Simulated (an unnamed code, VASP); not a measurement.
# Cross-check of Li2O between VASP and the unnamed code

One calculation is typed for both programs; each brings its own data sets and cutoff. How far apart do they land?

Calculated with the unnamed code; plane waves, with VASP 6.6.1 beside it; single point at PBE and single point at r2SCAN.

## Step 1: The starting structure

Symmetry: Fm-3m, No. 225, cubic system. Conventional cell: a = 4.563 Å, b = 4.563 Å, c = 4.563 Å, α = 90.00°, β = 90.00°, γ = 90.00°. Nearest to O lie 8 Li at 1.98 Å. Li has 4 O at 1.98 Å nearest. Farther neighbours and most contacts between anions are not listed.

Structure file:

```xyz
3
Lattice="0.0000 2.2817 2.2817 2.2817 0.0000 2.2817 2.2817 2.2817 0.0000" Properties=species:S:1:pos:R:3 pbc="T T T"
O     0.0000    0.0000    0.0000
Li    3.4226    3.4226    3.4226
Li    1.1409    1.1409    1.1409
```

## Step 2: VASP: single point, PBE

With cell and atoms fixed, the geometry can't cause a difference; cores, projectors, grids and the points listed under the comparison can.

Lines of VASP's logs that name or quote its potential files are left out.

Contents of INCAR:

```
SYSTEM = Li2O
PREC = Accurate
ENCUT = 560
EDIFF = 1E-08
NELM = 100
ISMEAR = 0
SIGMA = 0.05
LREAL = .FALSE.
ALGO = Normal
GGA = PE
NBANDS = 10
LORBIT = 11
LWAVE = .TRUE.
LCHARG = .FALSE.
KPAR = 8
```

Contents of POSCAR:

```
Li2O
1.0
    0.0000000000      2.2817155798      2.2817155798
    2.2817155798      0.0000000000      2.2817155798
    2.2817155798      2.2817155798      0.0000000000
O Li
1 2
Direct
    0.0000000000      0.0000000000      0.0000000000
    0.7500000000      0.7500000000      0.7500000000
    0.2500000000      0.2500000000      0.2500000000
```

Contents of KPOINTS:

```
Automatic mesh
0
Gamma
4 4 4
0 0 0
```

The projector-augmented-wave data sets are O_GW and Li_GW (PBE family, release 64).

Run with:

```
> mpirun -np 8 vasp_std
```

Numbers of over 12 decimals in the logs are rounded to 6 here.

What it wrote:

```text
[banner, memory and clock lines left out]
running    8 mpi-ranks, on    1 nodes
 distrk:  each k-point on    1 cores,    8 groups
 distr:  one band on    1 cores,    1 groups

 POSCAR found type information on POSCAR O Li
 POSCAR found :  2 types and       3 ions
|                                                                             |
|           W    W    AA    RRRRR   N    N  II  N    N   GGGG   !!!           |
|           W    W   A  A   R    R  NN   N  II  NN   N  G    G  !!!           |
|           W    W  A    A  R    R  N N  N  II  N N  N  G       !!!           |
|           W WW W  AAAAAA  RRRRR   N  N N  II  N  N N  G  GGG   !            |
|           WW  WW  A    A  R   R   N   NN  II  N   NN  G    G                |
|           W    W  A    A  R    R  N    N  II  N    N   GGGG   !!!           |
|                                                                             |
|     For optimal performance we recommend to set                             |
|       NCORE = 2 up to number-of-cores-per-socket                            |
|     NCORE specifies how many cores store one orbital (NPAR=cpu/NCORE).      |
|     This setting can greatly improve the performance of VASP for DFT.       |
|     The default, NCORE=1 might be grossly inefficient on modern             |
|     multi-core architectures or massively parallel machines. Do your        |
|     Unfortunately you need to use the default for GW and RPA                |
|     calculations (for HF NCORE is supported but not extensively tested      |
|     yet).                                                                   |
|                                                                             |

 LDA part: xc-table for (Slater+PW92), standard interpolation
 POSCAR, INCAR and KPOINTS ok, starting setup
 FFT: planning ... GRIDC
 FFT: planning ... GRID_SOFT
 FFT: planning ... GRID
 WAVECAR not read
 entering main loop
       N       E                     dE             d eps       ncg     rms          rms(c)
DAV:   1     0.283111996386E+02    0.28311E+02   -0.35929E+03   160   0.725E+02
DAV:   2    -0.140485595082E+02   -0.42360E+02   -0.34684E+02   184   0.182E+02
DAV:   3    -0.159910344281E+02   -0.19425E+01   -0.19360E+01   230   0.380E+01
DAV:   4    -0.160040995252E+02   -0.13065E-01   -0.13063E-01   184   0.301E+00
DAV:   5    -0.160043623553E+02   -0.26283E-03   -0.26283E-03   208   0.444E-01    0.721E+00
DAV:   6    -0.143643718851E+02    0.16400E+01   -0.11616E+01   240   0.329E+01    0.288E+00
DAV:   7    -0.143116182021E+02    0.52754E-01   -0.17657E-01   232   0.575E+00    0.141E+00
DAV:   8    -0.142988353835E+02    0.12783E-01   -0.39240E-02   166   0.356E+00    0.207E-01
DAV:   9    -0.142987344296E+02    0.10095E-03   -0.66012E-04   214   0.395E-01    0.893E-02
DAV:  10    -0.142991505403E+02   -0.41611E-03   -0.56918E-04   164   0.150E-01    0.111E-02
DAV:  11    -0.142991529487E+02   -0.24085E-05   -0.29798E-05   192   0.490E-02    0.952E-03
DAV:  12    -0.142991519336E+02    0.10151E-05   -0.80066E-06   184   0.324E-02    0.678E-04
DAV:  13    -0.142991520128E+02   -0.79194E-07   -0.10286E-07   178   0.346E-03    0.181E-04
DAV:  14    -0.142991520459E+02   -0.33123E-07   -0.58552E-09   174   0.106E-03    0.194E-04
DAV:  15    -0.142991520502E+02   -0.42515E-08   -0.29410E-09    86   0.670E-04
   1 F= -.14299152E+02 E0= -.14299152E+02  d E =-.140191E-16
 writing wavefunctions
```

Parts of OUTCAR (step 2):

```text
ion  position               nearest neighbor table
   1  0.000  0.000  0.000-   2 1.98   2 1.98   2 1.98   2 1.98   3 1.98   3 1.98   3 1.98   3 1.98

  LATTYP: Found a face centered cubic cell.
 ALAT       =     4.5634311596

 Subroutine GETGRP returns: Found 48 space group operations
 (whereof 48 operations were pure point group operations)

The static configuration has the point symmetry O_h .

 Found      8 irreducible k-points:

   k-points           NKPTS =      8   k-points in BZ     NKDIM =      8   number of bands    NBANDS=     10

   dimension x,y,z NGX =    28 NGY =   28 NGZ =   28
   dimension x,y,z NGXF=    56 NGYF=   56 NGZF=   56

   ENCUT  =  560.0 eV  41.16 Ry    6.42 a.u.   6.23  6.23  6.23*2*pi/ulx,y,z

   NELECT =       8.0000    total number of electrons

 k-points in reciprocal lattice and weights: Automatic mesh
   0.00000000  0.00000000  0.00000000       0.016
   0.25000000  0.00000000  0.00000000       0.125
   0.50000000  0.00000000  0.00000000       0.062
   0.25000000  0.25000000  0.00000000       0.094
   0.50000000  0.25000000  0.00000000       0.375
  -0.25000000  0.25000000  0.00000000       0.188
   0.50000000  0.50000000  0.00000000       0.047
  -0.25000000  0.50000000  0.25000000       0.094

 average (electrostatic) potential at core
       1 -74.5588       2  -4.3811       3  -4.3811

 E-fermi :  -1.9075

 k-point     1 :       0.0000    0.0000    0.0000
  band No.  band energies     occupation
      1     -17.7527      2.00000
      2      -2.1911      2.00000
      3      -2.1911      2.00000
      4      -2.1911      2.00000
      5       3.3623      0.00000
      6       9.9781      0.00000
      7       9.9781      0.00000
      8       9.9781      0.00000
      9      17.2611      0.00000
    ...

 k-point     2 :       0.2500    0.0000    0.0000
  band No.  band energies     occupation
      1     -17.6289      2.00000
      2      -3.7955      2.00000
      3      -2.4375      2.00000
      4      -2.4375      2.00000
      5       4.7777      0.00000
      6       9.8466      0.00000
      7      10.4643      0.00000
      8      10.4643      0.00000
      9      14.9671      0.00000
    ...

 k-point     3 :       0.5000    0.0000    0.0000
  band No.  band energies     occupation
      1     -17.4917      2.00000
      2      -5.0586      2.00000
      3      -2.6569      2.00000
      4      -2.6569      2.00000
      5       7.2873      0.00000
      6       7.9980      0.00000
      7      10.0908      0.00000
      8      10.0908      0.00000
      9      16.1015      0.00000
    ...

  Total        0.6838498      0.6838498      0.6838498      0.0000000      0.0000000      0.0000000
  in kB       46.1165488     46.1165488     46.1165488      0.0000000      0.0000000      0.0000000
  external PRESSURE =      46.1165488 kB  Pullay stress =       0.0000000 kB

  energy-cutoff  :      560.00
  volume of cell :       23.76
      direct lattice vectors                 reciprocal lattice vectors
     0.000000000  2.281715580  2.281715580    -0.219133359  0.219133359  0.219133359
     2.281715580  0.000000000  2.281715580     0.219133359 -0.219133359  0.219133359
     2.281715580  2.281715580  0.000000000     0.219133359  0.219133359 -0.219133359

 POSITION                                       TOTAL-FORCE (eV/Angst)
 -----------------------------------------------------------------------------------
      0.00000      0.00000      0.00000         0.000000     -0.000000      0.000000
      3.42257      3.42257      3.42257        -0.000000     -0.000000     -0.000000
      1.14086      1.14086      1.14086         0.000000      0.000000      0.000000
 -----------------------------------------------------------------------------------
    total drift:                                0.000000     -0.000000     -0.000000

  FREE ENERGIE OF THE ION-ELECTRON SYSTEM (eV)
  ---------------------------------------------------
  free  energy   TOTEN  =       -14.2991520502 eV

  energy  without entropy=      -14.2991520502  energy(sigma->0) =      -14.29915205

 total charge
# of ion       s       p       d       tot
------------------------------------------
    1        1.505   3.465   0.000   4.970
    2        0.181   0.380   0.111   0.672
    3        0.181   0.380   0.111   0.672
--------------------------------------------------
tot          1.867   4.225   0.222   6.314

[... 3 further parts left out ...]
```

The gap is read on the k-mesh alone, so it is an upper bound where the band edges lie off the mesh.

## Step 3: unnamed code: single point, PBE

The unnamed code runs on its default PAW (the set named soft_2) files.

The same cell, functional, mesh and smearing now go to the unnamed code, which takes its cutoff from its data sets.

Contents of input.yaml:

```yaml
crystal:
  lattice:
    - [0.0, 2.2817155798, 2.2817155798]
    - [2.2817155798, 0.0, 2.2817155798]
    - [2.2817155798, 2.2817155798, 0.0]
  atoms:
    - { symbol: O, position: [0.0, 0.0, 0.0] }
    - { symbol: Li, position: [0.75, 0.75, 0.75] }
    - { symbol: Li, position: [0.25, 0.25, 0.25] }
hamiltonian:
  xc: pbe
  pseudopotentials: { kind: paw }
kpoints:
  mp_grid: { grid: [4, 4, 4] }
scf:
  occupations: { method: gaussian, width: 0.05 }
  n_extra_bands: 4
output:
  forces: true
  stress: true
  eigenvalues: true
```

Run with:

```
> dft run input.yaml --threads 2 --pin off --max-ram 4608MiB --backend cpu --events-out ev --progress --plain --runs-dir out
```

What it wrote:

```text
scf.n_extra_bands = 4 over 6 filled bands (N_el = 12.0): the run solves 10 bands
Engine: dft, aarch64-unknown-linux-gnu
Pseudopotentials: kind: paw
Pseudopotential: O, paw, valence charge 6, recommended cutoff 420 eV (normal), O.paw
Pseudopotential: Li, paw, valence charge 3, recommended cutoff 420 eV (normal), Li.paw
Functional definition: PBE
  parameter kappa = 0.804
  parameter beta = 0.066725
  exchange = pbe_x(kappa = kappa, mu = beta*pi^2/3)
  correlation = pbe_c(beta = beta)
Crystal: 3 atoms, lattice volume = 23.758 Å³
Basis set: ecut = 420 eV, 459 PW (Γ), exchange–correlation on 48×48×48 points (8 copies of the dense FFT grid, shifted against one another)
Bands: 10, of which v1, the nominal top of the filled ones, is band 6 counted from 1 (5 counted from 0)
Symmetry: 48 space group operations
Space group: Fm-3m (ITA 225), of the structure as read, at distance tolerance 2.9e-5 Å
k-points: 8 of 64
Non-local potential: O, projectors of the file, l = 0: 2, l = 1: 2, l = 2: 1
Non-local potential: Li, projectors of the file, l = 0: 3, l = 1: 2, l = 2: 1
PAW form: soft (Blöchl's): semilocal exchange-correlation on the pseudo side does not see the compensation charge
PAW one-centre angular grid: O, 110 points (default); XC on 64 Gauss nodes
PAW one-centre angular grid: Li, 110 points (default); XC on 64 Gauss nodes
Initial density: superposition of atomic densities (neutral atoms: chi_scale 0, normalization atom), corrected by the library's trained network
Initial wavefunctions: pseudopotential atomic-orbital guess
Functional: x = pbe(κ = 0.804, μ = 0.219515), c = pbe(β = 0.066725)
SCF iter   1: F=—  HF=-979.849149 eV  |F-HF|=—  |Δ(HF+E_count)|=         —  Δρ=5.55e-4  dr2=2.01e-5  ethr=1.77e-3  ⟨swp⟩=4.9  Hψ=449  notcnv=0
preconditioner: auto → none  [insulator: Δε(μ)=5.056 eV  Ē_g=16.249 eV  σ=0.050 eV  W_gap=1.00  n_scr=8 (ndim 8)  ℏωp=21.5 eV  f_vac=0.000  D(μ)=0.00/eV (n_scr^D=0)  ε∞_Penn≈2.8]
SCF iter   2: F=—  HF=-979.849144 eV  |F-HF|=—  |Δ(HF+E_count)|=   4.86e-6  Δρ=5.45e-4  dr2=4.84e-5  ethr=1.68e-7  ⟨swp⟩=2.0  Hψ=178  notcnv=0
SCF iter   3: F=—  HF=-979.849152 eV  |F-HF|=—  |Δ(HF+E_count)|=   7.80e-6  Δρ=2.69e-4  dr2=1.13e-5  ethr=1.68e-7  ⟨swp⟩=2.1  Hψ=105  notcnv=0
SCF iter   4: F=—  HF=-979.849161 eV  |F-HF|=—  |Δ(HF+E_count)|=   8.61e-6  Δρ=3.81e-5  dr2=1.71e-7  ethr=9.45e-8  ⟨swp⟩=2.0  Hψ=112  notcnv=0
iter 5 did not close the SCF: its close was put off for the readings that it lacked (scf_convergence_deferred on its scf_iter line)
SCF iter   5: F=-979.849161 eV  HF=-979.849161 eV  |F-HF|=1.32e-8  |Δ(HF+E_count)|=   1.77e-8  Δρ=1.02e-5  dr2=1.77e-8  ethr=1.43e-9  ⟨swp⟩=2.1  Hψ=96  notcnv=0
SCF iter   6: F=-979.849161 eV  HF=-979.849161 eV  |F-HF|=1.26e-9  |Δ(HF+E_count)|=   3.07e-9  Δρ=2.91e-6  dr2=1.61e-9  ethr=1.47e-10  ⟨swp⟩=2.0  Hψ=236  notcnv=0
SCF 1 converged in 6 iterations: F = -979.849161 eV  dr2 = 1.61e-9
  greatest PAW one-centre occupation: 1.000 electrons in one spin orbital (limit 2), on the Li atom at site 2 (counted from 0), in its partial waves of l = 0
SCF converged after 6 iterations
Free energy (F): -979.849161 eV
Harris-Foulkes:  -979.849161 eV  (|F-HF|=1.26e-9)
Internal energy: -979.849161 eV  (E = F + TS)
E sigma→0 (E₀):  -979.849161 eV
Fermi energy:    5.722749 eV
--- Per-component energies (eV) ---
  E_band       = -170.603191
  E_kinetic    = 223.620713
  E_local      = -559.519367  (includes V_loc(G=0)·N_el)
  E_nonlocal   = -17.973768
  E_hartree    = 184.835045
  E_xc         = -97.821408
  E_vxc        = -125.211617  (∫ρ·V_xc dr)
  E_paw        = -200.332703  (= ΣΔE_a)
  E_vpaw       = -61.191014  (= ΣTr[D̂ρ^β])
  E_aug_tail   = 0.002578  (compensation charges beyond the density's cutoff)
  E_ewald      = -512.660251
  E_smearing   = -0.000000  (= −TS)
  E_closure    = 0.000000  (closes the sum)
  Σ components = -979.849161   (vs F -979.849161, Δ=0.00e0)
--- Forces (eV/Å), atoms counted from 1 ---
  atom   1  O     -0.00000000     0.00000000     0.00000000
  atom   2  Li     0.00000000     0.00000000    -0.00000000
  atom   3  Li     0.00000000     0.00000000    -0.00000000
  max |Σ_I F_I| component: 5.55e-17 eV/Å
--- Stress (GPa, compression-positive) ---
        3.525243      -0.000000      -0.000000
       -0.000000       3.525243       0.000000
        0.000000      -0.000000       3.525243
  P = ⅓ Tr σ = 3.5252 GPa (35.252 kbar)
--- Band table (eV; the first three rows and the last of 8) ---
  k-point 0: bands = ["-39.6987", "-39.3283", "-12.3101", "3.1929", "3.1929", "3.1929", "8.7301", "15.3443", "15.3443", "15.3443"]
  k-point 1: bands = ["-39.6365", "-39.3752", "-12.2033", "1.5945", "2.9454", "2.9454", "10.1436", "15.2080", "15.8349", "15.8349"]
  k-point 2: bands = ["-39.4989", "-39.4977", "-12.0836", "0.3343", "2.7261", "2.7261", "12.6513", "13.3710", "15.4702", "15.4702"]
  k-point 7: bands = ["-39.4925", "-39.4925", "-12.0262", "1.2879", "1.6595", "1.6595", "10.5092", "13.9015", "17.7268", "17.7268"]
```

Elapsed: 0.58 s, on 2 threads of Arm Neoverse N1, shared host; peak memory 0.24 GiB.

The column dr2 measures how far the density is from self-consistency, as an energy; F and HF (Harris–Foulkes) agree once it is small.

The run ends at a pressure of 3.53 GPa.

## Step 4: Comparison

Known differences besides the PAW data sets themselves: the data sets hold 12 valence electrons in the unnamed code (default PAW (the set named soft_2) files) and 8 in VASP; the cutoff is 420 eV in the unnamed code and 560 eV in VASP; VASP leaves aspherical gradient terms in its spheres out (LASPH is not set), the unnamed code keeps them. Total energies have different zeros and are not compared.

Both answers:

```csv
quantity,unnamed code,VASP,difference
gap on the k mesh (eV),5.060,5.055,+0.005
```

## Step 5: What moves the difference

The difference is large enough to ask for its cause, so further runs change the set-up of one program at a time, as the table lists.

```
                                        run  difference in gap on the k mesh (eV)
                                   as above                                0.0047
         unnamed's all-electron LAPW method                                5.0e-4
   unnamed's larger PAW set (cutoff 900 eV)                                1.8e-4
norm-conserving potentials (cutoff 1240 eV)                                0.0056
```

Wall times of the further runs, in the table's order: the unnamed code 2 s, the unnamed code 1.3 s and the unnamed code 1.1 s, on 2 threads of Arm Neoverse N1, shared host.

[end of part 1 of 2]

[Lines on the potential files, build, host, timing and source positions are cut from VASP's logs without a mark.]

[Logs are printed without paths, hosts, clocks, repeated set-up lines and the standing remarks that a program may print on its own settings, such as how far it seeks lower states.]

[Hosts, paths, dates, database ids (printed as entryN), source tags and the programs' standing remarks are cut or masked in the printed files.]
